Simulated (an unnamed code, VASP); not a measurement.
# MoSe2: VASP beside the unnamed code

One calculation is typed for both programs; each brings its own data sets. How far apart do they land? The cell is taken from a series of runs on this material, whose earlier steps may have relaxed, scaled, displaced or heated it; both programs get it as it stands.

Main program and level: unnamed code; plane waves, with VASP 6.6.1 beside it; LDA.

## (1) The starting structure

Symmetry: P6_3/mmc, No. 194, hexagonal system. The conventional cell has a = 3.248 Å, b = 3.248 Å, c = 12.742 Å, α = 90.00°, β = 90.00°, γ = 120.00°. Mo has 6 Se at 2.50 Å nearest. Nearest to Se lie 3 Mo at 2.50 Å. Farther neighbours and most contacts between anions are not listed.

## (2) the unnamed code: zone-centre phonons, LDA

The unnamed code runs on its PAW soft_1 files.

Second derivatives magnify differences that forces hide, and they need a tight electronic threshold.

Contents of input.yaml:

```yaml
crystal:
  lattice:
    - [3.2481580251, 0.0, 0.0]
    - [-1.6240790126, 2.8129873652, 0.0]
    - [0.0, 0.0, 12.7421843142]
  atoms:
    - { symbol: Mo, position: [0.3333333333, 0.6666666667, 0.25] }
    - { symbol: Mo, position: [0.6666666667, 0.3333333333, 0.75] }
    - { symbol: Se, position: [0.3333333333, 0.6666666667, 0.6199373667] }
    - { symbol: Se, position: [0.6666666667, 0.3333333333, 0.1199373667] }
    - { symbol: Se, position: [0.3333333333, 0.6666666667, 0.8800626333] }
    - { symbol: Se, position: [0.6666666667, 0.3333333333, 0.3800626333] }
kpoints:
  mp_grid: { grid: [12, 12, 3] }
hamiltonian:
  xc: lda
  pseudopotentials: { kind: paw, paw: { folder: soft_1 }, xc_functional: pbe }
scf:
  occupations: { method: fixed }
output:
  eigenvalues: true
phonons:
  method: dfpt
  dielectric: true
  rigid_motions: translations
```

Launch:

```bash
dft run input.yaml --threads 4 --pin off --max-ram 16384MiB --backend cpu --events-out ev --progress --plain --runs-dir out
```

Numbers of over 12 decimals in the logs are rounded to 6 here.

Log:

```text
Engine: dft, aarch64-unknown-linux-gnu
Pseudopotentials: kind: paw
Pseudopotential: Mo, paw, valence charge 14, recommended cutoff 420 eV (normal), soft_1/Mo.paw
Pseudopotential: Se, paw, valence charge 16, recommended cutoff 420 eV (normal), soft_1/Se.paw
Functional definition: SPW92
  exchange = slater_x
  correlation = pw_c
Crystal: 6 atoms, lattice volume = 116.426 Å³
Basis set: ecut = 420 eV, 2299 PW (Γ), exchange–correlation on 48×48×180 points (8 copies of the dense FFT grid, shifted against one another)
Bands: 56, of which v1, the nominal top of the filled ones, is band 46 counted from 1 (45 counted from 0)
Symmetry: 24 space group operations
k-points: 121 of 432 (irreducible under 2 space group operations, time reversal used)
Non-local potential: Mo, projectors of the file, l = 0: 3, l = 1: 2, l = 2: 2, l = 3: 1
Non-local potential: Se, projectors of the file, l = 0: 2, l = 1: 2, l = 2: 3, l = 3: 1
PAW form: soft (Blöchl's): semilocal exchange-correlation on the pseudo side does not see the compensation charge
PAW frozen core: Mo, regenerated for the run's functional, and the local potential with it (the file was generated under x = pbe(κ = 0.804, μ = 0.219515), c = pbe(β = 0.066725))
PAW frozen core: Se, regenerated for the run's functional, and the local potential with it (the file was generated under x = pbe(κ = 0.804, μ = 0.219515), c = pbe(β = 0.066725))
PAW one-centre angular grid: Mo, 590 points (default); XC on 64 Gauss nodes
PAW one-centre angular grid: Se, 590 points (default); XC on 64 Gauss nodes
Initial density: superposition of atomic densities (chi_scale 0.1, normalization cell, long waves kept (reshape's long-wave potential 0.08 eV rms))
Initial wavefunctions: pseudopotential atomic-orbital guess
Functional: x = slater, c = lda
SCF iter   1: F=—  HF=-31224.857025 eV  |F-HF|=—  |Δ(HF+E_count)|=         —  Δρ=4.40e-2  dr2=5.90e0  ethr=3.10e-3  ⟨swp⟩=4.8  Hψ=20759  notcnv=0  defer=753
preconditioner: auto → Resta (q_TF=auto, 2.623 Å⁻¹)  ε∞=6.4  [insulator: Δε(μ)=0.726 eV  Ē_g=8.922 eV  n_scr=40 (ndim 8)  ℏωp=20.6 eV  f_vac=0.012  ε∞_Penn≈6.4]
SCF iter   2: F=—  HF=-31223.697537 eV  |F-HF|=—  |Δ(HF+E_count)|=    1.16e0  Δρ=2.68e-2  dr2=1.50e0  ethr=3.10e-3  ⟨swp⟩=2.0  Hψ=9251  notcnv=0  defer=583
SCF iter   3: F=—  HF=-31223.284845 eV  |F-HF|=—  |Δ(HF+E_count)|=   4.13e-1  Δρ=1.26e-2  dr2=5.56e-1  ethr=1.63e-3  ⟨swp⟩=2.5  Hψ=9817  notcnv=0  defer=519
SCF iter   4: F=—  HF=-31223.212026 eV  |F-HF|=—  |Δ(HF+E_count)|=   7.28e-2  Δρ=3.36e-3  dr2=1.63e-2  ethr=6.04e-4  ⟨swp⟩=2.0  Hψ=8047  notcnv=0  defer=907
SCF iter   5: F=—  HF=-31223.208944 eV  |F-HF|=—  |Δ(HF+E_count)|=   3.08e-3  Δρ=7.27e-4  dr2=1.82e-3  ethr=1.77e-5  ⟨swp⟩=2.4  Hψ=11644  notcnv=0  defer=968
SCF iter   6: F=—  HF=-31223.208835 eV  |F-HF|=—  |Δ(HF+E_count)|=   1.09e-4  Δρ=2.57e-4  dr2=8.80e-5  ethr=1.98e-6  ⟨swp⟩=2.0  Hψ=12015  notcnv=0  defer=961
SCF iter   7: F=—  HF=-31223.208757 eV  |F-HF|=—  |Δ(HF+E_count)|=   7.73e-5  Δρ=1.00e-4  dr2=2.71e-5  ethr=9.57e-8  ⟨swp⟩=2.0  Hψ=11856  notcnv=0  defer=337
SCF iter   8: F=—  HF=-31223.208758 eV  |F-HF|=—  |Δ(HF+E_count)|=   5.35e-7  Δρ=3.69e-5  dr2=1.15e-6  ethr=2.94e-8  ⟨swp⟩=2.0  Hψ=8203  notcnv=0  defer=244
SCF iter   9: F=—  HF=-31223.208759 eV  |F-HF|=—  |Δ(HF+E_count)|=   1.46e-6  Δρ=6.75e-6  dr2=4.51e-8  ethr=1.25e-9  ⟨swp⟩=2.0  Hψ=8565  notcnv=0  defer=244
SCF iter  10: F=—  HF=-31223.208759 eV  |F-HF|=—  |Δ(HF+E_count)|=   3.32e-8  Δρ=2.07e-6  dr2=3.21e-9  ethr=4.90e-11  ⟨swp⟩=2.0  Hψ=8309  notcnv=0  defer=244
SCF iter  11: F=—  HF=-31223.208759 eV  |F-HF|=—  |Δ(HF+E_count)|=  6.80e-10  Δρ=5.09e-7  dr2=1.85e-10  ethr=3.49e-12  ⟨swp⟩=2.0  Hψ=8695  notcnv=0  defer=244
SCF iter  12: F=-31223.208759 eV  HF=-31223.208759 eV  |F-HF|=3.64e-11  |Δ(HF+E_count)|=  2.91e-11  Δρ=1.27e-7  dr2=4.11e-11  ethr=1.00e-12  ⟨swp⟩=13.3  Hψ=37869  notcnv=0
SCF 1 converged in 12 iterations: F = -31223.208759 eV  dr2 = 4.11e-11
  greatest PAW one-centre occupation: 1.000 electrons in one spin orbital (limit 2), on the Se atom at site 4 (counted from 0), in its partial waves of l = 2
NSCF: frozen V_eff on 4 k-points
DFPT response loops at Γ: preconditioner auto → Resta (q_TF=auto, 2.623 Å⁻¹)  ε∞=8.9 (no band partly filled); β = 1.00, the filter's whole step (`scf.mixing.beta` (0.50) is not read by the response loops at its default; to damp them type it under 1.00, their step now; it binds the ground state too); Broyden in place of MSR1
── the response to a field inside a basis, on 12×12×4 k-points: an SCF that follows is theirs, and a resumed run solves both again ──
Bands: 47, of which v1, the nominal top of the filled ones, is band 46 counted from 1 (45 counted from 0)
k-points: 84 of 576 (irreducible under 8 space group operations)
Initial density: handed on by an earlier stage of this run
Initial wavefunctions: pseudopotential atomic-orbital guess (no wavefunctions were taken with the density)
Eigensolver: Dense (84 Hₖ)
SCF iter   1: F=—  HF=-31223.003089 eV  |F-HF|=—  |Δ(HF+E_count)|=         —  Δρ=5.23e-4  dr2=1.11e-4  ethr=1.00e-1
preconditioner: auto → Resta (q_TF=auto, 2.623 Å⁻¹)  ε∞=10.0  [insulator: Δε(μ)=0.814 eV  Ē_g=6.864 eV  n_scr=40 (ndim 8)  ℏωp=20.6 eV  f_vac=0.027  ε∞_Penn≈10.0]
SCF iter   2: F=—  HF=-31223.003103 eV  |F-HF|=—  |Δ(HF+E_count)|=   1.38e-5  Δρ=3.03e-4  dr2=4.17e-5  ethr=1.20e-7
SCF iter   3: F=—  HF=-31223.003111 eV  |F-HF|=—  |Δ(HF+E_count)|=   7.54e-6  Δρ=5.59e-5  dr2=6.44e-6  ethr=4.54e-8
SCF iter   4: F=—  HF=-31223.003109 eV  |F-HF|=—  |Δ(HF+E_count)|=   1.19e-6  Δρ=2.07e-5  dr2=6.09e-7  ethr=7.00e-9
SCF iter   5: F=-31223.003110 eV  HF=-31223.003110 eV  |F-HF|=1.81e-8  |Δ(HF+E_count)|=   3.49e-8  Δρ=7.09e-6  dr2=5.03e-8  ethr=6.62e-10
SCF 1 converged in 5 iterations: F = -31223.003110 eV  dr2 = 5.03e-8
  greatest PAW one-centre occupation: 1.000 electrons in one spin orbital (limit 2), on the Se atom at site 3 (counted from 0), in its partial waves of l = 2
DFPT response loops at Γ: preconditioner auto → Resta (q_TF=auto, 2.623 Å⁻¹)  ε∞=8.6 (no band partly filled); β = 1.00, the filter's whole step (`scf.mixing.beta` (0.50) is not read by the response loops at its default; to damp them type it under 1.00, their step now; it binds the ground state too); Broyden in place of MSR1
SCF converged after 12 iterations
Free energy (F): -31223.208759 eV
Harris-Foulkes:  -31223.208759 eV  (|F-HF|=3.64e-11)
Internal energy: -31223.208759 eV  (E = F + TS)
E sigma→0 (E₀):  -31223.208759 eV
Fermi energy:    12.488501 eV
--- Per-component energies (eV) ---
  E_band       = -1632.820203
  E_kinetic    = 1296.501718
  E_local      = -12411.647013  (includes V_loc(G=0)·N_el)
  E_nonlocal   = -1093.373917
  E_hartree    = 6242.709812
  E_xc         = -693.098200
  E_vxc        = -805.662786  (∫ρ·V_xc dr)
  E_paw        = -14383.423643  (= ΣΔE_a)
  E_vpaw       = -1104.056612  (= ΣTr[D̂ρ^β])
  E_aug_tail   = -0.001424  (compensation charges beyond the density's cutoff)
  E_ewald      = -10190.691163
  E_core_change = 9.815071  (= ΣΔE_core)
  E_smearing   = -0.000000  (= −TS)
  E_closure    = -0.000000  (closes the sum)
  Σ components = -31223.208759   (vs F -31223.208759, Δ=0.00e0)
--- Band table (eV; the first three rows and the last of 121) ---
  k-point 0: bands = [... 42 lower, 10.9664, 11.2261, 11.7418, 12.4885, 15.0448, 15.0448, 15.1234, 15.1234, ... 6 higher]
  k-point 1: bands = [... 42 lower, 10.9528, 10.9528, 12.1385, 12.4120, 15.0522, 15.0522, 15.0827, 15.0827, ... 6 higher]
  k-point 2: bands = [... 42 lower, 10.9619, 11.2570, 11.9164, 12.3173, 14.8185, 14.8357, 14.9083, 15.0169, ... 6 higher]
  k-point 120: bands = [... 42 lower, 10.2309, 10.4696, 11.5709, 11.6595, 13.7552, 14.0818, 14.4575, 14.5721, ... 6 higher]
--- Phonons (Γ-DFPT): 4 representative perturbations + reference, on 121 of 432 k-points (Σ response iterations 14) ---
  k mesh reduced under 2 symmetry operations, with k and −k counted as one. Each operation leaves every solved perturbation unchanged. A smaller set is not considered because the run solves the response to a homogeneous field
  ASR residual: 2.585e-4 → 0.000e0 eV/Å²; symmetrization residual: 3.763e-5 eV/Å²
  ASR residual per site (eV/Å²): 2.59e-4 2.59e-4 1.06e-5 1.06e-5 1.06e-5 1.06e-5
  Γ frequencies (cm⁻¹): 0.00 0.00 0.00 28.61 28.61 44.65 169.47 169.47 171.23 171.23 243.32 246.39 289.26 289.26 289.50 289.50 353.16 356.67
  ε∞ (high-frequency dielectric tensor):
       16.752083     0.000000     0.000000
        0.000000    16.752083     0.000000
        0.000000     0.000000     8.799636
  ε⁰ (static dielectric tensor: ions relaxed, cell fixed):
       17.345232     0.000000    -0.000000
        0.000000    17.345232     0.000000
       -0.000000     0.000000     8.952602
  ε⁰ − ε∞ (ionic part):
        0.593149     0.000000    -0.000000
        0.000000     0.593149     0.000000
       -0.000000     0.000000     0.152967
  softest optical mode at Γ: 28.61 cm⁻¹; the repairs (sum rule, projections) moved no ω² at Γ by more than (1.75 cm⁻¹)²
  Born effective charges Z* (e; rows j = field, columns β = displacement):
    site 0:
        -1.87357   -0.00000    0.00000
        -0.00000   -1.87357   -0.00000
        -0.00000    0.00000   -1.16069
    site 1:
        -1.87357   -0.00000    0.00000
        -0.00000   -1.87357   -0.00000
        -0.00000    0.00000   -1.16069
    site 2:
         0.93679    0.00000   -0.00000
         0.00000    0.93679    0.00000
         0.00000    0.00000    0.58034
    site 3:
         0.93679    0.00000    0.00000
         0.00000    0.93679    0.00000
        -0.00000   -0.00000    0.58034
    site 4:
         0.93679    0.00000   -0.00000
         0.00000    0.93679   -0.00000
        -0.00000   -0.00000    0.58034
    site 5:
[...]
Z* charge neutrality: 1.953e-2 e pre-enforcement
  solved inside a basis spanned on kpoints, on 12×12×4 k-points, its susceptibility summed on 16×16×4: ε∞ is read to err by 9.8e-2, Z* by 2.3e-2 e (field_mesh: kpoints solves on kpoints); Z* is corrected for what the basis lacks
  optical modes at Γ without the LO–TO term, one row a degenerate level:
      ω (cm⁻¹)  modes    IR ((D/Å)²/amu)
[...]
optical modes at Γ + LO–TO along q̂ = [1.0000, 0.0000, 0.0000]:
      ω (cm⁻¹)  modes    IR ((D/Å)²/amu)
[...]
optical modes at Γ + LO–TO along q̂ = [0.0000, 1.0000, 0.0000]:
      ω (cm⁻¹)  modes    IR ((D/Å)²/amu)
[...]
optical modes at Γ + LO–TO along q̂ = [0.0000, 0.0000, 1.0000]:
      ω (cm⁻¹)  modes    IR ((D/Å)²/amu)
[...]
169.47      2             0.0000
        171.23      2             0.0000
        243.32      1             0.0000
        246.39      1             0.0000
        289.26      2             0.0000
        289.50      2             5.4271
        356.22      1             1.0414
        356.67      1             0.0000
```

Wall time 4.2 min (4 threads of Arm Neoverse V1, shared host); peak memory 3 GiB.

(Continued in part 2 of 3.)

[Lines on the potential files, build, host, timing and source positions are cut from VASP's logs without a mark.]

[Logs are printed without paths, hosts, clocks, repeated set-up lines and the standing remarks that a program may print on its own settings, such as how far it seeks lower states.]

[Hosts, paths, dates, database ids (printed as entryN), source tags and the programs' standing remarks are cut or masked in the printed files.]

[VASP runs that did not converge can be left out without a line of their own.]
